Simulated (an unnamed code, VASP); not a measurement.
## P (P monolayer (from Cmce)): VASP beside the unnamed code

Wanted: the spread between two codes on one cell, functional and k mesh. Of the first pair: The cell is taken from a series of runs on this material, whose earlier steps may have relaxed, scaled, displaced or heated it; both programs get it as it stands.

Main program and level: unnamed code; plane waves, with VASP 6.6.1 beside it; PBEsol.

### Step 1. The starting structure

The cell holds 4 atoms: 4 P. Cell: a = 3.285 Å, b = 4.427 Å, c = 31.000 Å, α = 90.0°, β = 90.0°, γ = 90.0°. Vacuum lies along c.

Coordinates:

```cif
data_structure
_symmetry_space_group_name_H-M 'P 1'
_symmetry_Int_Tables_number 1
_cell_length_a 3.2851
_cell_length_b 4.4266
_cell_length_c 31.0000
_cell_angle_alpha 90.000
_cell_angle_beta 90.000
_cell_angle_gamma 90.000
_cell_volume 450.79
loop_
_atom_site_label
_atom_site_type_symbol
_atom_site_fract_x
_atom_site_fract_y
_atom_site_fract_z
_atom_site_occupancy
P1 P 0.00000 0.99841 0.53414 1
P2 P 0.00000 0.16295 0.46586 1
P3 P 0.50000 0.66295 0.53414 1
P4 P 0.50000 0.49841 0.46586 1
```

### Step 2. The unnamed code: single point, PBEsol, pair 1

The unnamed code runs on its default PAW (the set named soft_2) files.

A single point takes one fixed geometry, so differences don't come from the geometry; what else differs is listed under the comparison.

input.yaml reads:

```yaml
crystal:
  lattice:
    - [3.2851029752, 0.0, 0.0]
    - [0.0, 4.4265623877, 0.0]
    - [0.0, 0.0, 31.0]
  atoms:
    - { symbol: P, position: [0.0, -0.001591589, 0.5341376992] }
    - { symbol: P, position: [0.0, 0.162951589, 0.4658623008] }
    - { symbol: P, position: [0.5, 0.662951589, 0.5341376992] }
    - { symbol: P, position: [0.5, 0.498408411, 0.4658623008] }
  periodic: [true, true, false]
basis:
  ecutwfc: 420
  xc_grid: 2
hamiltonian:
  xc: pbesol
kpoints:
  mp_grid: { grid: [8, 6, 1] }
  band_path: { path: [VBM, CBM], npoints: 1 }
scf:
  occupations: { method: fixed }
  max_iter: 100
output:
  forces: true
  eigenvalues: true
  write_potential: true
  volumetric_format: npy
```

Launch:

```
dft run input.yaml --threads 4 --pin off --max-ram 9420MiB --backend cpu --events-out ev --progress --plain --runs-dir out
```

Numbers of over 12 decimals in the logs are rounded to 6 here.

Log:

```text
Engine: dft, aarch64-unknown-linux-gnu
Pseudopotentials: kind: paw
Pseudopotential: P, paw, valence charge 5, recommended cutoff 420 eV (normal), P.paw
Functional definition: PBEsol
  exchange = pbesol_x
  correlation = pbesol_c
Crystal: 4 atoms, lattice volume = 450.793 Å³
Basis set: ecut = 420 eV, 8847 PW (Γ), exchange–correlation on 48×60×432 points (8 copies of the dense FFT grid, shifted against one another)
Bands: 14, of which v1, the nominal top of the filled ones, is band 10 counted from 1 (9 counted from 0)
Symmetry: 8 space group operations
Space group: Pmna (ITA 53), of the structure as read, at distance tolerance 7.7e-5 Å
k-points: 20 of 48
Non-local potential: P, projectors of the file, l = 0: 2, l = 1: 2, l = 2: 2
PAW form: soft (Blöchl's): semilocal exchange-correlation on the pseudo side does not see the compensation charge
PAW frozen core: P, regenerated for the run's functional, and the local potential with it (the file was generated under x = pbe(κ = 0.804, μ = 0.219515), c = pbe(β = 0.066725))
PAW one-centre angular grid: P, 110 points (default); XC on 64 Gauss nodes
Initial density: superposition of atomic densities (neutral atoms: chi_scale 0, normalization atom), corrected by the library's trained network
Initial wavefunctions: pseudopotential atomic-orbital guess
Functional: x = pbesol(κ = 0.804, μ = 0.123457), c = pbesol(β = 0.046)
SCF iter   1: F=—  HF=-2959.926990 eV  |F-HF|=—  |Δ(HF+E_count)|=         —  Δρ=1.45e-3  dr2=1.09e-2  ethr=1.77e-3  ⟨swp⟩=7.5  Hψ=2121  notcnv=0  defer=38
preconditioner: auto → Resta (q_TF=auto, 1.623 Å⁻¹)  ε∞=1.8  [insulator: Δε(μ)=0.671 eV  Ē_g=8.838 eV  n_scr=30 (ndim 8)  ℏωp=7.8 eV  f_vac=0.782  ε∞_Penn≈1.8  vacuum switching on, ρ_ref=5.7e-3 e/Å³]
SCF iter   2: F=—  HF=-2959.925881 eV  |F-HF|=—  |Δ(HF+E_count)|=   1.11e-3  Δρ=6.12e-4  dr2=1.48e-3  ethr=5.43e-5  ⟨swp⟩=3.7  Hψ=895  notcnv=0  defer=40
SCF iter   3: F=—  HF=-2959.925965 eV  |F-HF|=—  |Δ(HF+E_count)|=   8.41e-5  Δρ=1.38e-4  dr2=1.02e-4  ethr=7.38e-6  ⟨swp⟩=2.9  Hψ=533  notcnv=0  defer=40
SCF iter   4: F=—  HF=-2959.925992 eV  |F-HF|=—  |Δ(HF+E_count)|=   2.73e-5  Δρ=3.93e-5  dr2=9.81e-6  ethr=5.08e-7  ⟨swp⟩=3.3  Hψ=612  notcnv=0  defer=40
SCF iter   5: F=—  HF=-2959.926029 eV  |F-HF|=—  |Δ(HF+E_count)|=   3.62e-5  Δρ=1.28e-5  dr2=5.84e-7  ethr=4.90e-8  ⟨swp⟩=2.7  Hψ=533  notcnv=0  defer=40
SCF iter   6: F=-2959.926029 eV  HF=-2959.926029 eV  |F-HF|=4.00e-8  |Δ(HF+E_count)|=   7.41e-7  Δρ=2.03e-6  dr2=1.59e-8  ethr=5.00e-10  ⟨swp⟩=22.8  Hψ=3962  notcnv=0
SCF 1 converged in 6 iterations: F = -2959.926029 eV  dr2 = 1.59e-8
  greatest PAW one-centre occupation: 0.807 electrons in one spin orbital (limit 2), on the P atom at site 3 (counted from 0), in its partial waves of l = 0
NSCF: frozen V_eff on 16 k-points
NSCF: frozen V_eff on 16 k-points
[...]
SCF converged after 6 iterations
Free energy (F): -2959.926029 eV
Harris-Foulkes:  -2959.926029 eV  (|F-HF|=4.00e-8)
Internal energy: -2959.926029 eV  (E = F + TS)
E sigma→0 (E₀):  -2959.926029 eV
Fermi energy:    -4.935847 eV
--- Per-component energies (eV) ---
  E_band       = -223.731351
  E_kinetic    = 280.219784
  E_local      = -16099.296628  (includes V_loc(G=0)·N_el)
  E_nonlocal   = 136.513512
  E_hartree    = 7865.364403
  E_xc         = -242.942236
  E_vxc        = -241.285386  (∫ρ·V_xc dr)
  E_paw        = -2216.507436  (= ΣΔE_a)
  E_vpaw       = -30.612040  (= ΣTr[D̂ρ^β])
  E_aug_tail   = 0.000012  (compensation charges beyond the density's cutoff)
  E_ewald      = 7316.538174
  E_core_change = 0.184384  (= ΣΔE_core)
  E_smearing   = -0.000000  (= −TS)
  E_closure    = -0.000000  (closes the sum)
  Σ components = -2959.926029   (vs F -2959.926029, Δ=0.00e0)
--- Forces (eV/Å), atoms counted from 1 ---
  atom   1  P      0.00000000     0.00685147    -0.00992785
  atom   2  P     -0.00000000    -0.00685147     0.00992785
  atom   3  P     -0.00000000    -0.00685147    -0.00992785
  atom   4  P      0.00000000     0.00685147     0.00992785
  max |Σ_I F_I| component: 2.78e-17 eV/Å
--- Band table (eV; the first three rows and the last of 20) ---
  k-point 0: bands = [... 6 lower, -8.4312, -6.8636, -6.7027, -4.9358, -4.2506, -3.4674, -2.2546, -1.4813]
  k-point 1: bands = [... 6 lower, -8.3126, -6.7877, -6.0986, -5.8327, -3.4781, -3.3429, -2.5450, -1.6687]
  k-point 2: bands = [... 6 lower, -7.6051, -7.0688, -6.9813, -5.1933, -3.0649, -3.0554, -2.3763, -1.8118]
  k-point 19: bands = [... 6 lower, -9.8655, -9.8655, -6.2494, -6.2494, -2.5913, -2.5913, -0.7056, -0.7056]
```

The job ended after 5.2 s (4 threads of Arm Neoverse V2, shared host; peak memory 0.66 GiB).

### Step 3. VASP: single point, PBEsol, pair 1

The same cell, functional and mesh now go to VASP, with its own data sets.

Lines of VASP's logs that name or quote its potential files are left out.

INCAR reads:

```
SYSTEM = P
PREC = Accurate
ENCUT = 400
EDIFF = 1E-06
NELM = 120
ISMEAR = 0
SIGMA = 0.01
LREAL = .FALSE.
ALGO = Normal
GGA = PS
NBANDS = 16
LORBIT = 11
LWAVE = .FALSE.
LCHARG = .FALSE.
ISIF = 2
LDIPOL = .TRUE.
IDIPOL = 3
DIPOL = 0.5 0.5 0.5
LVHAR = .TRUE.
LASPH = .TRUE.
GGA_COMPAT = .FALSE.
EFERMI = MIDGAP
NELMDL = -8
KPAR = 8
```

POSCAR reads:

```
P
1.0
    3.2851029752      0.0000000000      0.0000000000
    0.0000000000      4.4265623877      0.0000000000
    0.0000000000      0.0000000000     31.0000000000
P
4
Direct
    0.0000000000      0.9984084110      0.5341376992
    0.0000000000      0.1629515890      0.4658623008
    0.5000000000      0.6629515890      0.5341376992
    0.5000000000      0.4984084110      0.4658623008
```

KPOINTS reads:

```
Automatic mesh
0
Gamma
8 6 1
0 0 0
```

PAW data sets: P (PBE family, release 64).

Launch:

```
mpirun -np 8 vasp_std
```

Log:

```text
[banner, memory and clock lines left out]
running    8 mpi-ranks, on    1 nodes
 distrk:  each k-point on    1 cores,    8 groups
 distr:  one band on    1 cores,    1 groups

 POSCAR found type information on POSCAR P
 POSCAR found :  1 types and       4 ions
|                                                                             |
|           W    W    AA    RRRRR   N    N  II  N    N   GGGG   !!!           |
|           W    W   A  A   R    R  NN   N  II  NN   N  G    G  !!!           |
|           W    W  A    A  R    R  N N  N  II  N N  N  G       !!!           |
|           W WW W  AAAAAA  RRRRR   N  N N  II  N  N N  G  GGG   !            |
|           WW  WW  A    A  R   R   N   NN  II  N   NN  G    G                |
|           W    W  A    A  R    R  N    N  II  N    N   GGGG   !!!           |
|                                                                             |
|     For optimal performance we recommend to set                             |
|       NCORE = 2 up to number-of-cores-per-socket                            |
|     NCORE specifies how many cores store one orbital (NPAR=cpu/NCORE).      |
|     This setting can greatly improve the performance of VASP for DFT.       |
|     The default, NCORE=1 might be grossly inefficient on modern             |
|     multi-core architectures or massively parallel machines. Do your        |
|     Unfortunately you need to use the default for GW and RPA                |
|     calculations (for HF NCORE is supported but not extensively tested      |
|     yet).                                                                   |
|                                                                             |

|                                                                             |
|               ----> ADVICE to this user running VASP <----                  |
|                                                                             |
|     You enforced a specific xc type in the INCAR file but a different       |
|     [... a line on the potential file left out ...]
|     I HOPE YOU KNOW WHAT YOU ARE DOING!                                     |
|                                                                             |

 LDA part: xc-table for (Slater+PW92), standard interpolation
 POSCAR, INCAR and KPOINTS ok, starting setup
 FFT: planning ... GRIDC
 FFT: planning ... GRID_SOFT
 FFT: planning ... GRID
 WAVECAR not read
 entering main loop
       N       E                     dE             d eps       ncg     rms          rms(c)
DAV:   1     0.135992933337E+03    0.13599E+03   -0.51655E+03   648   0.675E+02
DAV:   2    -0.590865765121E+01   -0.14190E+03   -0.13334E+03  1032   0.139E+02
DAV:   3    -0.227335015058E+02   -0.16825E+02   -0.16770E+02   888   0.617E+01
DAV:   4    -0.230756433058E+02   -0.34214E+00   -0.34097E+00   920   0.114E+01
DAV:   5    -0.230868993928E+02   -0.11256E-01   -0.11252E-01   952   0.190E+00
DAV:   6    -0.230871632137E+02   -0.26382E-03   -0.26373E-03   944   0.242E-01
DAV:   7    -0.230871691986E+02   -0.59848E-05   -0.59848E-05  1000   0.350E-02
DAV:   8    -0.230871693146E+02   -0.11598E-06   -0.11592E-06   800   0.359E-03    0.101E+01
DAV:   9    -0.229182302935E+02    0.16894E+00   -0.93367E-02   800   0.164E+00    0.593E+00
DAV:  10    -0.228400077256E+02    0.78223E-01   -0.16801E-01   824   0.220E+00    0.301E-01
DAV:  11    -0.228390888700E+02    0.91886E-03   -0.13532E-02   832   0.738E-01    0.162E-01
DAV:  12    -0.228389517659E+02    0.13710E-03   -0.64798E-04  1048   0.153E-01    0.108E-01
DAV:  13    -0.228385623655E+02    0.38940E-03   -0.48291E-04   760   0.111E-01    0.619E-02
DAV:  14    -0.228384905309E+02    0.71835E-04   -0.99371E-05   904   0.496E-02    0.321E-02
[...]
DAV:  19    -0.228394251632E+02   -0.29573E-04   -0.25471E-06   736   0.823E-03    0.646E-03
DAV:  20    -0.228394397420E+02   -0.14579E-04   -0.33555E-07   664   0.324E-03    0.490E-03
DAV:  21    -0.228394666972E+02   -0.26955E-04   -0.75110E-07   584   0.372E-03    0.379E-03
DAV:  22    -0.228394743483E+02   -0.76511E-05   -0.19822E-07   656   0.182E-03    0.258E-03
DAV:  23    -0.228394810878E+02   -0.67394E-05   -0.24315E-07   624   0.177E-03    0.680E-04
DAV:  24    -0.228394830195E+02   -0.19317E-05   -0.35996E-08   624   0.764E-04    0.500E-04
DAV:  25    -0.228394854081E+02   -0.23886E-05   -0.83356E-08   584   0.762E-04    0.271E-04
DAV:  26    -0.228394858149E+02   -0.40674E-06   -0.43708E-09   560   0.244E-04
   1 F= -.22839486E+02 E0= -.22839486E+02  d E =0.000000E+00
```

Hardware: 8 MPI ranks of AMD EPYC 7R43 (Zen 3), shared host.

From OUTCAR (step 3):

```text
ion  position               nearest neighbor table
   1  0.000  0.998  0.534-   3 2.21   3 2.21   2 2.24
   2  0.000  0.163  0.466-   4 2.21   4 2.21   1 2.24
   3  0.500  0.663  0.534-   1 2.21   1 2.21   4 2.24
   4  0.500  0.498  0.466-   2 2.21   2 2.21   3 2.24

  LATTYP: Found a simple orthorhombic cell.
 ALAT       =     3.2851029752
 B/A-ratio  =     1.3474653370
 C/A-ratio  =     9.4365382863

 Subroutine GETGRP returns: Found  8 space group operations
 (whereof  2 operations were pure point group operations)

The static configuration has the point symmetry C_1h.
 The point group associated with its full space group is D_2h.

 Found     20 irreducible k-points:

   k-points           NKPTS =     20   k-points in BZ     NKDIM =     20   number of bands    NBANDS=     16

   dimension x,y,z NGX =    24 NGY =   30 NGZ =  210
   dimension x,y,z NGXF=    48 NGYF=   60 NGZF=  420

   ENCUT  =  400.0 eV  29.40 Ry    5.42 a.u.   5.36  7.22 50.55*2*pi/ulx,y,z

   NELECT =      20.0000    total number of electrons

 k-points in reciprocal lattice and weights: Automatic mesh
   0.00000000  0.00000000  0.00000000       0.021
   0.12500000  0.00000000  0.00000000       0.042
   0.25000000  0.00000000  0.00000000       0.042
   0.37500000  0.00000000  0.00000000       0.042
   0.50000000  0.00000000  0.00000000       0.021
   0.00000000  0.16666667  0.00000000       0.042
   0.12500000  0.16666667  0.00000000       0.083
   0.25000000  0.16666667  0.00000000       0.083
   0.37500000  0.16666667  0.00000000       0.083
[...]
0.37500000  0.50000000  0.00000000       0.042
   0.50000000  0.50000000  0.00000000       0.021

 dipolmoment           0.000000      0.000000     -0.000000 electrons x Angstroem

 average (electrostatic) potential at core
       1 -91.9375       2 -91.9375       3 -91.9375       4 -91.9375

 E-fermi :  -2.7261

 k-point     1 :       0.0000    0.0000    0.0000
  band No.  band energies     occupation
    ...
      6      -7.5868      2.00000
      7      -6.5496      2.00000
      8      -5.0019      2.00000
      9      -4.8171      2.00000
     10      -3.0765      2.00000
     11      -2.3758      0.00000
     12      -1.5724      0.00000
     13      -0.3471      0.00000
     14       0.4026      0.00000
     15       1.3200      0.00000
    ...

 k-point     2 :       0.1250    0.0000    0.0000
  band No.  band energies     occupation
    ...
      6      -7.7136      2.00000
      7      -7.4517      2.00000
      8      -5.6753      2.00000
      9      -4.9078      2.00000
     10      -3.1234      2.00000
     11      -2.1934      0.00000
     12      -0.5705      0.00000
     13      -0.1278      0.00000
     14       0.8970      0.00000
     15       1.5063      0.00000
    ...

 k-point     3 :       0.2500    0.0000    0.0000
  band No.  band energies     occupation
    ...
      6      -8.3802      2.00000
      7      -7.2232      2.00000
      8      -6.0659      2.00000
      9      -4.7998      2.00000
     10      -3.5431      2.00000
     11      -1.8937      0.00000
     12      -1.6588      0.00000
     13       0.1446      0.00000
     14       0.5397      0.00000
     15       1.5389      0.00000
    ...

  Total        0.0354792      0.0084349     -0.1180627      0.0000000     -0.0000000      0.0000000
  in kB        0.1260978      0.0299787     -0.4196103      0.0000000     -0.0000000      0.0000000
  external PRESSURE =      -0.0878446 kB  Pullay stress =       0.0000000 kB

  energy-cutoff  :      400.00
  volume of cell :      450.79
      direct lattice vectors                 reciprocal lattice vectors
     3.285102975  0.000000000  0.000000000     0.304404461  0.000000000  0.000000000
     0.000000000  4.426562388  0.000000000     0.000000000  0.225908936  0.000000000
     0.000000000  0.000000000 31.000000000     0.000000000  0.000000000  0.032258065

 POSITION                                       TOTAL-FORCE (eV/Angst)
 -----------------------------------------------------------------------------------
      0.00000      4.41952     16.55827        -0.000000     -0.005694     -0.025838
      0.00000      0.72132     14.44173         0.000000      0.005694      0.025838
      1.64255      2.93460     16.55827        -0.000000      0.005694     -0.025838
      1.64255      2.20624     14.44173        -0.000000     -0.005694      0.025838
 -----------------------------------------------------------------------------------
    total drift:                               -0.000000     -0.000006      0.000002

  FREE ENERGIE OF THE ION-ELECTRON SYSTEM (eV)
  ---------------------------------------------------
  free  energy   TOTEN  =       -22.8394858149 eV

  energy  without entropy=      -22.8394858149  energy(sigma->0) =      -22.83948581

 vacuum level on the upper side and lower side of the slab         1.851         1.851

 total charge
# of ion       s       p       d       tot
------------------------------------------
    1        1.077   1.381   0.000   2.458
    2        1.077   1.381   0.000   2.458
    3        1.077   1.381   0.000   2.458
    4        1.077   1.381   0.000   2.458
--------------------------------------------------
tot          4.306   5.525   0.000   9.831

[... 3 further parts left out ...]
```

### Step 4. Differences

Known differences besides the potentials themselves: fixed occupations in the unnamed code, narrow Gaussian smearing in VASP; the unnamed code cuts the interaction across the vacuum, VASP repeats the sheet with a dipole correction (LDIPOL); the cutoff is 420 eV in the unnamed code and 400 eV in VASP; the unnamed code makes its cores anew for this functional, VASP keeps those of its PBE data sets. Total energies have different zeros and are not compared.

Both answers:

| quantity | unnamed code | VASP | difference |
| --- | --- | --- | --- |
| gap on the k mesh (eV) | 0.685 | 0.701 | -0.015 |

The largest component of a force difference here is 16 meV/Å. A gap on the mesh is an upper bound, since the band edges may lie between its points. Where the cell holds vacuum, a pressure given here is an average over it and none of the material.

[end of part 1 of 2]

[Lines on the potential files, build, host, timing and source positions are cut from VASP's logs without a mark.]

[Logs are printed without paths, hosts, clocks, repeated set-up lines and the standing remarks that a program may print on its own settings, such as how far it seeks lower states.]

[Hosts, paths, dates, database ids (printed as entryN), source tags and the programs' standing remarks are cut or masked in the printed files.]

[VASP runs that did not converge can be left out without a line of their own.]
